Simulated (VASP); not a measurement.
# Y3Mg (Fm-3m) in VASP: notebook, part 2 of 2

VASP 6.6.1.

## Step 5: Relaxation of cell and atoms, PBEsol

This run uses another cell than the first one, of 30.08 Å³/atom, 1.100 times its volume.

INCAR reads:

```
PREC     = Accurate       # precision mode
ENCUT    = 600            # plane-wave cutoff, eV
EDIFF    = 1E-7           # SCF threshold, eV
ISMEAR   = 1              # smearing method
SIGMA    = 0.1            # smearing width, eV
LREAL    = False          # projectors in reciprocal space
LASPH    = True           # aspherical terms in the spheres
NELM     = 60             # most SCF steps
ALGO     = Normal         # electronic algorithm
ISIF     = 3              # what is computed and relaxed
LWAVE    = False          # write WAVECAR
LCHARG   = False          # write CHGCAR
GGA      = PS             # functional
IBRION   = 2              # ionic algorithm
NSW      = 80             # ionic steps
EDIFFG   = -0.05          # ionic threshold
```

KPOINTS reads:

```
Automatic mesh
0
Gamma
  5 5 5
```

POSCAR reads:

```
Y3Mg
1.0
    0.0000000000      3.9185490000      3.9185490000
    3.9185490000      0.0000000000      3.9185490000
    3.9185490000      3.9185490000      0.0000000000
Y Mg
3 1
Direct
    0.5000000000      0.5000000000      0.5000000000
    0.2500000000      0.2500000000      0.2500000000
    0.7500000000      0.7500000000      0.7500000000
    0.0000000000      0.0000000000      0.0000000000
```

Potentials or basis: VASP PAW PBE potentials, release 64 (Y_sv, Mg).

Run with:

```sh
$ cat potpaw_PBE.64/Y_sv/POTCAR potpaw_PBE.64/Mg/POTCAR > POTCAR
$ mpirun -np 1 vasp_std > vasp.out
```

OUTCAR:

```text
PREC = Accurate
   ENCUT = 600
   EDIFF = 1E-7
   ISMEAR = 1
   LREAL = False
   LASPH = True
   NELM = 60
   ISIF = 3
   GGA = PS
   IBRION = 2
   NSW = 80
   EDIFFG = -0.05

 ion  position               nearest neighbor table
   1  0.500  0.500  0.500-   2 3.39   2 3.39   2 3.39   2 3.39   3 3.39   3 3.39   3 3.39   3 3.39
                             4 3.92   4 3.92   4 3.92   4 3.92   4 3.92   4 3.92
   2  0.250  0.250  0.250-   4 3.39   4 3.39   4 3.39   1 3.39   4 3.39   1 3.39   1 3.39   1 3.39
                             3 3.92   3 3.92   3 3.92   3 3.92   3 3.92   3 3.92
   3  0.750  0.750  0.750-   1 3.39   1 3.39   1 3.39   1 3.39   4 3.39   4 3.39   4 3.39   4 3.39
                             2 3.92   2 3.92   2 3.92   2 3.92   2 3.92   2 3.92
   4  0.000  0.000  0.000-   3 3.39   3 3.39   3 3.39   2 3.39   3 3.39   2 3.39   2 3.39   2 3.39
                             1 3.92   1 3.92   1 3.92   1 3.92   1 3.92   1 3.92

  LATTYP: Found a face centered cubic cell.
 ALAT       =     7.8370980000

  Lattice vectors:

 A1 = (   0.0000000000,   3.9185490000,   3.9185490000)
 A2 = (   3.9185490000,   0.0000000000,   3.9185490000)
 A3 = (   3.9185490000,   3.9185490000,   0.0000000000)

Analysis of symmetry for initial positions (statically):
=====================================================================
 Subroutine PRICEL returns:
 Original cell was already a primitive cell.

 Routine SETGRP: Setting up the symmetry group for a
 face centered cubic supercell.

 Subroutine GETGRP returns: Found 48 space group operations
 (whereof 48 operations were pure point group operations)
 out of a pool of 48 trial point group operations.

The static configuration has the point symmetry O_h .

Analysis of symmetry for dynamics (positions and initial velocities):
=====================================================================
 Subroutine PRICEL returns:
 Original cell was already a primitive cell.

 Routine SETGRP: Setting up the symmetry group for a
 face centered cubic supercell.

[... 169 lines left out ...]
      0.00000      0.00000      0.00000         0.000000     -0.000000     -0.000000
 -----------------------------------------------------------------------------------
    total drift:                               -0.000000     -0.000000     -0.000000

  FREE ENERGIE OF THE ION-ELECTRON SYSTEM (eV)
  ---------------------------------------------------
  free  energy   TOTEN  =       -21.9085159384 eV

  energy  without entropy=      -21.9024488139  energy(sigma->0) =      -21.90649356

--------------------------------------- Ionic step        2  -------------------------------------------

 number of electron      34.9999999 magnetization

 Free energy of the ion-electron system (eV)
  ---------------------------------------------------
  ext. energy  EPLUGINS =         0.00000000
  ---------------------------------------------------
  free energy    TOTEN  =       -21.94757133 eV

  energy without entropy =      -21.94262805  energy(sigma->0) =      -21.94592357

 E-fermi :   3.2404     XC(G=0):  -9.5798

 val. band max:        3.2300624838   @ k =  -0.2000   0.2000   0.0000
 cond. band min:       3.2483517632   @ k =   0.2000   0.0000   0.0000
 fundamental gap:      0.0182892794
 Fermi energy:         3.2404214548

 k-point     1 :       0.0000    0.0000    0.0000
  band No.  band energies     occupation
      1     -39.5069      2.00000
      2     -39.4048      2.00000
      3     -39.3592      2.00000
      4     -19.6539      2.00000
      5     -19.6539      2.00000
      6     -19.6539      2.00000
[... 229 lines left out ...]
     20       3.7164     -0.00000
     21       4.2815     -0.00000

------------------------ aborting loop because EDIFF is reached ----------------------------------------

  FORCE on cell =-STRESS in cart. coord.  units (eV):
  Direction    XX          YY          ZZ          XY          YZ          ZX
  --------------------------------------------------------------------------------------
  -------------------------------------------------------------------------------------
  Total       -0.0136170     -0.0136170     -0.0136170     -0.0000000     -0.0000000      0.0000000
  in kB       -0.1911332     -0.1911332     -0.1911332     -0.0000000     -0.0000000      0.0000000
  external PRESSURE =      -0.1911332 kB  Pullay stress =       0.0000000 kB

 VOLUME and BASIS-vectors are now :
 -----------------------------------------------------------------------------
  energy-cutoff  :      600.00
  volume of cell :      114.14
      direct lattice vectors                 reciprocal lattice vectors
     0.000000000  3.850126242  3.850126242    -0.129865872  0.129865872  0.129865872
     3.850126242 -0.000000000  3.850126242     0.129865872 -0.129865872  0.129865872
     3.850126242  3.850126242  0.000000000     0.129865872  0.129865872 -0.129865872

 POSITION                                       TOTAL-FORCE (eV/Angst)
 -----------------------------------------------------------------------------------
      3.85013      3.85013      3.85013        -0.000000     -0.000000     -0.000000
      1.92506      1.92506      1.92506         0.000000      0.000000      0.000000
      5.77519      5.77519      5.77519        -0.000000     -0.000000      0.000000
      3.85013      7.70025      3.85013        -0.000000     -0.000000     -0.000000
 -----------------------------------------------------------------------------------
    total drift:                               -0.000000      0.000000     -0.000000

  FREE ENERGIE OF THE ION-ELECTRON SYSTEM (eV)
  ---------------------------------------------------
  free  energy   TOTEN  =       -21.9475713327 eV

  energy  without entropy=      -21.9426280499  energy(sigma->0) =      -21.94592357

 reached required accuracy - stopping structural energy minimisation
```

OSZICAR:

```text
N       E                     dE             d eps       ncg     rms          rms(c)
DAV:   1     0.179274354258E+03    0.17927E+03   -0.18307E+04   420   0.168E+03
DAV:   2    -0.250929851551E+01   -0.18178E+03   -0.17909E+03   455   0.366E+02
DAV:   3    -0.213080681683E+02   -0.18799E+02   -0.18338E+02   800   0.621E+01
[... 26 lines left out ...]
DAV:  10    -0.219475709739E+02   -0.26622E-05   -0.10571E-05   586   0.152E-02    0.109E-02
DAV:  11    -0.219475710905E+02   -0.11664E-06   -0.11946E-06   521   0.658E-03    0.156E-03
DAV:  12    -0.219475715287E+02   -0.43825E-06   -0.38870E-07   499   0.350E-03    0.188E-03
DAV:  13    -0.219475713777E+02    0.15107E-06   -0.78528E-08   225   0.268E-03    0.129E-03
DAV:  14    -0.219475713327E+02    0.44933E-07   -0.51801E-08   225   0.154E-03
   2 F= -.21947571E+02 E0= -.21945924E+02  d E =-.390554E-01
```

Run time: 2.3 min. Hardware: 1 thread of Intel Xeon 6975P-C, shared host; peak memory 0.35 GiB.

Results:

* Free energy: -21.9476 eV
* Relaxed volume: 28.54 Å³/atom
* Relaxed cell: a = 5.445 Å, b = 5.445 Å, c = 5.445 Å, α = 60.00°, β = 60.00°, γ = 60.00°
* Space group after relaxing (to 0.05 Å): Fm-3m (No. 225)
* Energy gained by relaxing: 9.8 meV/atom
* Ionic steps: 2
* Pressure after relaxing: 0.0 GPa

The path:
```tsv
step	energy change (eV)	largest force (eV/Å)	pressure (GPa)	volume (Å³)
1	0.0000	0.0000	-1.93	120.34
2	-0.0391	0.0000	-0.02	114.14
```

Final structure:
```
Y Mg
1.0
     0.00000    3.85013    3.85013
     3.85013    0.00000    3.85013
     3.85013    3.85013    0.00000
Y Mg
3 1
Direct
  0.50000 0.50000 0.50000
  0.25000 0.25000 0.25000
  0.75000 0.75000 0.75000
  0.00000 0.00000 0.00000
```

Levels at points of the mesh, in eV from the Fermi level:
| k point | band 14 | band 15 | band 16 | band 17 | band 18 | band 19 | band 20 | band 21 |
| --- | --- | --- | --- | --- | --- | --- | --- | --- |
| (0.00, 0.00, 0.00) | -1.19 | -1.19 | -0.81 | -0.81 | -0.81 | 0.43 | 0.43 | 0.43 |

Caveat: the PAW data sets were made with another functional, which shifts forces and pressure a little.

## Step 6: Overview

```csv
task,level,cell,cutoff (eV),gap on the mesh (eV),pressure (GPa)
single point,BLYP+D3(BJ),"a = 5.368 Å, angles 60.0°, 4 atoms",520,none,-0.1
single point,PBEsol+D3(BJ),"a = 5.351 Å, angles 60.0°, 4 atoms",520,none,-0.2
single point,PBEsol,"a = 5.451 Å, angles 60.0°, 4 atoms",520,none,-0.1
relaxation of cell and atoms,PBEsol,"relaxed from a = 5.542 Å, angles 60.0°, 4 atoms",600,none,0.0
```

Alike in all rows: potentials or basis VASP PAW PBE potentials, release 64 (Y_sv, Mg); no spin polarisation; k mesh 5 × 5 × 5; smearing methfessel-paxton 0.1 eV.

Caveats: the PAW data sets were made with another functional, which shifts forces and pressure a little; pairwise dispersion overbinds metals, which lowers pressure and volume (some runs).

Absolute energies hang on the potentials; compare differences alone.
